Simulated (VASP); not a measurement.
# CsLiBr2 (CsLiBr2 (P4/nmm)) (P4/nmm) in VASP: single point with PBEsol

Aim: the single point of CsLiBr2 (CsLiBr2 (P4/nmm)) with PBEsol.

All numbers are computed with VASP 6.6.1; they aren't measurements. Logs are shortened: lines on timing, memory, paths and dates and some standing lists are left out, and cuts for length are marked.

## 1. The cell of the first run

Symmetry: P4/nmm, No. 129, tetragonal system. The conventional cell has a = 5.108 Å, b = 5.108 Å, c = 9.812 Å, α = 90.00°, β = 90.00°, γ = 90.00°. Cs (site symmetry 4mm) has 9 Br at 3.57 to 3.89 Å and 5 Li at 3.76 to 4.19 Å within 4.7 Å. Li (site symmetry 4mm) has 5 Br at 2.48 to 2.68 Å within 3.3 Å. Br (site symmetry 4mm) has 1 Li at 2.48 Å within 3.3 Å. Within 3.5 Å of Br (site symmetry -4m2) lie 4 Li at 2.68 Å.

## 2. Single point, PBEsol

The input, INCAR:

```
PREC = Accurate ; ENCUT = 520
EDIFF = 1E-7 ; ISMEAR = -1
SIGMA = 0.01 ; LREAL = False
LASPH = True ; NELM = 100
ALGO = Normal ; ISIF = 2
LWAVE = False ; LCHARG = False
GGA = PS ; NBANDS = 36
```

The input, KPOINTS:

```
Automatic mesh
0
Gamma
  6 6 3
```

The input, POSCAR:

```
CsLiBr2
1.0
    5.1077120562      0.0000000000      0.0000000000
    0.0000000000      5.1077120562      0.0000000000
    0.0000000000      0.0000000000      9.8118356750
Cs Li Br
2 2 4
Direct
    0.0000000000      0.5000000000      0.2995220358
    0.5000000000      0.0000000000      0.7004779642
    0.5000000000      0.0000000000      0.0838847367
    0.0000000000      0.5000000000      0.9161152633
    0.0000000000      0.5000000000      0.6638125373
    0.5000000000      0.0000000000      0.3361874627
    0.0000000000      0.0000000000      0.0000000000
    0.5000000000      0.5000000000      0.0000000000
```

Potentials or basis: VASP PAW PBE potentials, release 64 (Cs_sv, Li_sv, Br).

Started as:

```
cat potpaw_PBE.64/Cs_sv/POTCAR potpaw_PBE.64/Li_sv/POTCAR potpaw_PBE.64/Br/POTCAR > POTCAR
mpirun -np 1 vasp_std > vasp.out
```

OUTCAR:

```text
PREC = Accurate
   ENCUT = 520
   EDIFF = 1E-7
   ISMEAR = -1
   LREAL = False
   LASPH = True
   NELM = 100
   ISIF = 2
   GGA = PS

 ion  position               nearest neighbor table
   1  0.000  0.500  0.300-
   2  0.500  0.000  0.700-
   3  0.500  0.000  0.084-   6 2.48   7 2.68   8 2.68   8 2.68   7 2.68
   4  0.000  0.500  0.916-   5 2.48   7 2.68   8 2.68   7 2.68   8 2.68
   5  0.000  0.500  0.664-   4 2.48
   6  0.500  0.000  0.336-   3 2.48
   7  0.000  0.000  0.000-   3 2.68   4 2.68   4 2.68   3 2.68
   8  0.500  0.500  0.000-   3 2.68   4 2.68   3 2.68   4 2.68

  LATTYP: Found a simple tetragonal cell.
 ALAT       =     5.1077120562
 C/A-ratio  =     1.9209844970

  Lattice vectors:

 A1 = (   5.1077120562,   0.0000000000,   0.0000000000)
 A2 = (   0.0000000000,   5.1077120562,   0.0000000000)
 A3 = (   0.0000000000,   0.0000000000,   9.8118356750)

Analysis of symmetry for initial positions (statically):
=====================================================================
 Subroutine PRICEL returns:
 Original cell was already a primitive cell.

 Routine SETGRP: Setting up the symmetry group for a
 simple tetragonal supercell.

 Subroutine GETGRP returns: Found 16 space group operations
 (whereof  8 operations were pure point group operations)
 out of a pool of 16 trial point group operations.

The static configuration has the point symmetry D_2d.
 The point group associated with its full space group is D_4h.

Analysis of symmetry for dynamics (positions and initial velocities):
=====================================================================
 Subroutine PRICEL returns:
 Original cell was already a primitive cell.

 Routine SETGRP: Setting up the symmetry group for a
 simple tetragonal supercell.

 Subroutine GETGRP returns: Found 16 space group operations
 (whereof  8 operations were pure point group operations)
 out of a pool of 16 trial point group operations.

The dynamic configuration has the point symmetry D_2d.
 The point group associated with its full space group is D_4h.

 Subroutine INISYM returns: Found 16 space group operations
 (whereof  8 operations are pure point group operations),
 and found     1 'primitive' translations

----------------------------------------------------------------------------------------

                                     Primitive cell

  volume of cell :     255.9783

  direct lattice vectors                    reciprocal lattice vectors
     5.107712056  0.000000000  0.000000000     0.195782376  0.000000000  0.000000000
     0.000000000  5.107712056  0.000000000     0.000000000  0.195782376  0.000000000
     0.000000000  0.000000000  9.811835675     0.000000000  0.000000000  0.101917728

  length of vectors
     5.107712056  5.107712056  9.811835675     0.195782376  0.195782376  0.101917728

  position of ions in fractional coordinates (direct lattice)
     0.000000000  0.500000000  0.299522036
     0.500000000  0.000000000  0.700477964
     0.500000000  0.000000000  0.083884737
     0.000000000  0.500000000  0.916115263
     0.000000000  0.500000000  0.663812537
     0.500000000  0.000000000  0.336187463
     0.000000000  0.000000000  0.000000000
     0.500000000  0.500000000  0.000000000

  ion indices of the primitive-cell ions
   primitive index   ion index
                 1           1
                 2           2
                 3           3
                 4           4
                 5           5
                 6           6
                 7           7
                 8           8

----------------------------------------------------------------------------------------

 KPOINTS: Automatic mesh

Automatic generation of k-mesh.
 Grid dimensions read from file:
 generate k-points for:    6    6    3

 Generating k-lattice:

  Cartesian coordinates                     Fractional coordinates (reciprocal lattice)
     0.032630396  0.000000000  0.000000000     0.166666667  0.000000000  0.000000000
     0.000000000  0.032630396  0.000000000     0.000000000  0.166666667  0.000000000
     0.000000000  0.000000000  0.033972576     0.000000000  0.000000000  0.333333333

  Length of vectors
     0.032630396  0.032630396  0.033972576

  Shift w.r.t. Gamma in fractional coordinates (k-lattice)
     0.000000000  0.000000000  0.000000000

 Subroutine IBZKPT returns following result:
 ===========================================

 Found     20 irreducible k-points:

 Following reciprocal coordinates:
            Coordinates               Weight
  0.000000  0.000000  0.000000      1.000000
  0.166667  0.000000  0.000000      4.000000
  0.333333  0.000000  0.000000      4.000000
  0.500000  0.000000  0.000000      2.000000
  0.166667  0.166667  0.000000      4.000000
  0.333333  0.166667  0.000000      8.000000
[... 12 lines left out ...]
  0.500000  0.333333  0.333333      8.000000
  0.500000  0.500000  0.333333      2.000000
   k-points           NKPTS =     20   k-points in BZ     NKDIM =     20   number of bands    NBANDS=     36
   number of dos      NEDOS =    301   number of ions     NIONS =      8
   total plane-waves  NPLWV = 128000
   dimension x,y,z NGX =    40 NGY =   40 NGZ =   80
   dimension x,y,z NGXF=    80 NGYF=   80 NGZF=  160
   ions per type =               2   2   4
   NGX,Y,Z   is equivalent  to a cutoff of  13.02, 13.02, 13.55 a.u.
   NGXF,Y,Z  is equivalent  to a cutoff of  26.04, 26.04, 27.11 a.u.
 SYSTEM =  unknown system
   PREC   = accura    normal or accurate (medium, high low for compatibility)
   ISTART =      0    job   : 0-new  1-cont  2-samecut
   ICHARG =      2    charge: 1-file 2-atom 10-const
   ISPIN  =      1    spin polarized calculation?
   LNONCOLLINEAR =      F non collinear calculations
   LSORBIT =      F    spin-orbit coupling
   LASPH  =      T    aspherical Exc in radial PAW
   ENCUT  =  520.0 eV  38.22 Ry    6.18 a.u.   9.50  9.50 18.24*2*pi/ulx,y,z
   NELM   =    100;   NELMIN=  2; NELMDL= -5     # of ELM steps
   EDIFF  = 0.1E-06   stopping-criterion for ELM
   LREAL  =      F    real-space projection
   EDIFFG = 0.1E-05   stopping-criterion for IOM
   NSW    =      0    number of steps for IOM
   IBRION =     -1    ionic relax: 0-MD 1-quasi-New 2-CG
   NFREE  =      0    steps in history (QN), initial steepest desc. (CG)
   ISIF   =      2    stress and relaxation
   ISYM   =      2    0-nonsym 1-usesym 2-fastsym
   POTIM  = 0.5000    time-step for ionic-motion
   TEBEG  =    0.0;   TEEND  =   0.0 temperature during run
   PSTRESS=    0.0 pullay stress
   NELECT =      52.0000    total number of electrons
   NUPDOWN=      -1.0000    fix difference up-down
   EMIN   =  10.00;   EMAX   =-10.00  energy-range for DOS
   EFERMI =   0.00;   METHOD = LEGACY
   ISMEAR =    -1;   SIGMA  =   0.01  broadening in eV -4-tet -1-fermi 0-gaus
   EFERMI_NEDOS =   21; number of points for ismear=-14 and -15
   IALGO  =     38    algorithm
   IMIX   =      4    mixing-type and parameters
     AMIX     =   0.40;   BMIX     =  1.00
     AMIX_MAG =   1.60;   BMIX_MAG =  1.00
  volume/ion in A,a.u.               =      32.00       215.93
  Fermi-wavevector in a.u.,A,eV,Ry     =   0.962369  1.818614 12.601089  0.926154
  Thomas-Fermi vector in A             =   2.091822
   LORBIT       =      0    0 simple, 1 ext, 2 COOP (PROOUT), +10 PAW based schemes
   GGA     = PS    functional components
   LHFCALC =     F    Hartree Fock is set to
   AEXX    =    0.0000 exact exchange contribution
   IVDW    =     0    specifies the selected vdW correction
   LEPSILON=     F    determine dielectric tensor
   LRPA    =     F    only Hartree local field effects (RPA)
 non-spin polarized calculation
  energy-cutoff  :      520.00
  volume of cell :      255.98
 maximum number of plane-waves:      6939
 NGX is ok and might be reduce to    40
   NGX = 19   NGY = 19   NGZ = 37

 number of electron      52.0000015 magnetization

 Free energy of the ion-electron system (eV)
  ---------------------------------------------------
  ext. energy  EPLUGINS =         0.00000000
  ---------------------------------------------------
  free energy    TOTEN  =       -26.66154804 eV

  energy without entropy =      -26.66154804  energy(sigma->0) =      -26.66154804

 E-fermi :  -0.1249     XC(G=0):  -8.0117

 val. band max:       -0.3686169521   @ k =   0.5000   0.5000   0.3333
 cond. band min:       3.8467134548   @ k =   0.0000   0.0000   0.0000
 fundamental gap:      4.2153304070
 Fermi energy:        -0.1248690129

 k-point     1 :       0.0000    0.0000    0.0000
  band No.  band energies     occupation
      1     -44.0748      2.00000
      2     -44.0740      2.00000
      3     -20.0324      2.00000
      4     -20.0211      2.00000
      5     -13.8504      2.00000
      6     -13.1918      2.00000
[... 28 lines left out ...]
     35       6.4005      0.00000
     36       6.5769      0.00000

 k-point     2 :       0.1667    0.0000    0.0000
  band No.  band energies     occupation
      1     -44.0748      2.00000
      2     -44.0741      2.00000
      3     -20.0294      2.00000
      4     -20.0196      2.00000
      5     -13.8113      2.00000
      6     -13.2412      2.00000
[... 28 lines left out ...]
     35       6.5563      0.00000
     36       6.6233      0.00000

 k-point     3 :       0.3333    0.0000    0.0000
  band No.  band energies     occupation
      1     -44.0746      2.00000
      2     -44.0742      2.00000
      3     -20.0227      2.00000
      4     -20.0171      2.00000
      5     -13.7013      2.00000
      6     -13.3729      2.00000
[... 28 lines left out ...]
     35       6.9153      0.00000
     36       7.0871      0.00000
[... 586 lines left out ...]
 k-point    19 :       0.5000    0.3333    0.3333
  band No.  band energies     occupation
      1     -44.0744      2.00000
      2     -44.0744      2.00000
      3     -20.0126      2.00000
      4     -20.0126      2.00000
      5     -13.5350      2.00000
      6     -13.5350      2.00000
[... 28 lines left out ...]
     35       7.5476      0.00000
     36       7.5476      0.00000

 k-point    20 :       0.5000    0.5000    0.3333
  band No.  band energies     occupation
      1     -44.0743      2.00000
      2     -44.0743      2.00000
      3     -20.0109      2.00000
      4     -20.0109      2.00000
      5     -13.5322      2.00000
      6     -13.5322      2.00000
[... 28 lines left out ...]
     35       7.5923      0.00000
     36       7.5923      0.00000

------------------------ aborting loop because EDIFF is reached ----------------------------------------

  FORCE on cell =-STRESS in cart. coord.  units (eV):
  Direction    XX          YY          ZZ          XY          YZ          ZX
  --------------------------------------------------------------------------------------
  -------------------------------------------------------------------------------------
  Total        0.0360701      0.0360701      0.0314732      0.0000000      0.0000000      0.0000000
  in kB        0.2257643      0.2257643      0.1969921      0.0000000      0.0000000      0.0000000
  external PRESSURE =       0.2161736 kB  Pullay stress =       0.0000000 kB

 VOLUME and BASIS-vectors are now :
 -----------------------------------------------------------------------------
  energy-cutoff  :      520.00
  volume of cell :      255.98
      direct lattice vectors                 reciprocal lattice vectors
     5.107712056  0.000000000  0.000000000     0.195782376  0.000000000  0.000000000
     0.000000000  5.107712056  0.000000000     0.000000000  0.195782376  0.000000000
     0.000000000  0.000000000  9.811835675     0.000000000  0.000000000  0.101917728

 POSITION                                       TOTAL-FORCE (eV/Angst)
 -----------------------------------------------------------------------------------
      0.00000      2.55386      2.93886         0.000000      0.000000      0.000987
      2.55386      0.00000      6.87297         0.000000      0.000000     -0.000987
      2.55386      0.00000      0.82306         0.000000      0.000000     -0.002337
      0.00000      2.55386      8.98877         0.000000      0.000000      0.002337
      0.00000      2.55386      6.51322         0.000000      0.000000     -0.004286
      2.55386      0.00000      3.29862        -0.000000      0.000000      0.004286
      0.00000      0.00000      0.00000         0.000000      0.000000      0.000000
      2.55386      2.55386      0.00000        -0.000000     -0.000000      0.000000
 -----------------------------------------------------------------------------------
    total drift:                                0.000000      0.000000      0.000000

  FREE ENERGIE OF THE ION-ELECTRON SYSTEM (eV)
  ---------------------------------------------------
  free  energy   TOTEN  =       -26.6615480365 eV

  energy  without entropy=      -26.6615480365  energy(sigma->0) =      -26.66154804
```

It took 4.2 min on 1 thread of AMD EPYC 7R43 (Zen 3), shared host; peak memory 0.41 GiB.

Results:

```
Free energy            : -26.6615 eV
Largest force          : 0.004 eV/Å
Band gap on the k mesh : 4.22 eV, indirect (least direct gap 4.52 eV)
```

Forces on the atoms (eV/Å):
```
Cs   0.000  0.000  0.001
Cs   0.000  0.000 -0.001
Li   0.000  0.000 -0.002
Li   0.000  0.000  0.002
Br   0.000  0.000 -0.004
Br   0.000  0.000  0.004
Br   0.000  0.000  0.000
Br   0.000  0.000  0.000
```

Caveat: the cutoff is under 1.25 times the usual one of these potentials, so pressure, stress and relaxed cells hold a basis-set (Pulay) error; the PAW data sets were made with another functional, which shifts forces and pressure a little; spin-orbit coupling is left out, which moves the levels of the heavy elements.
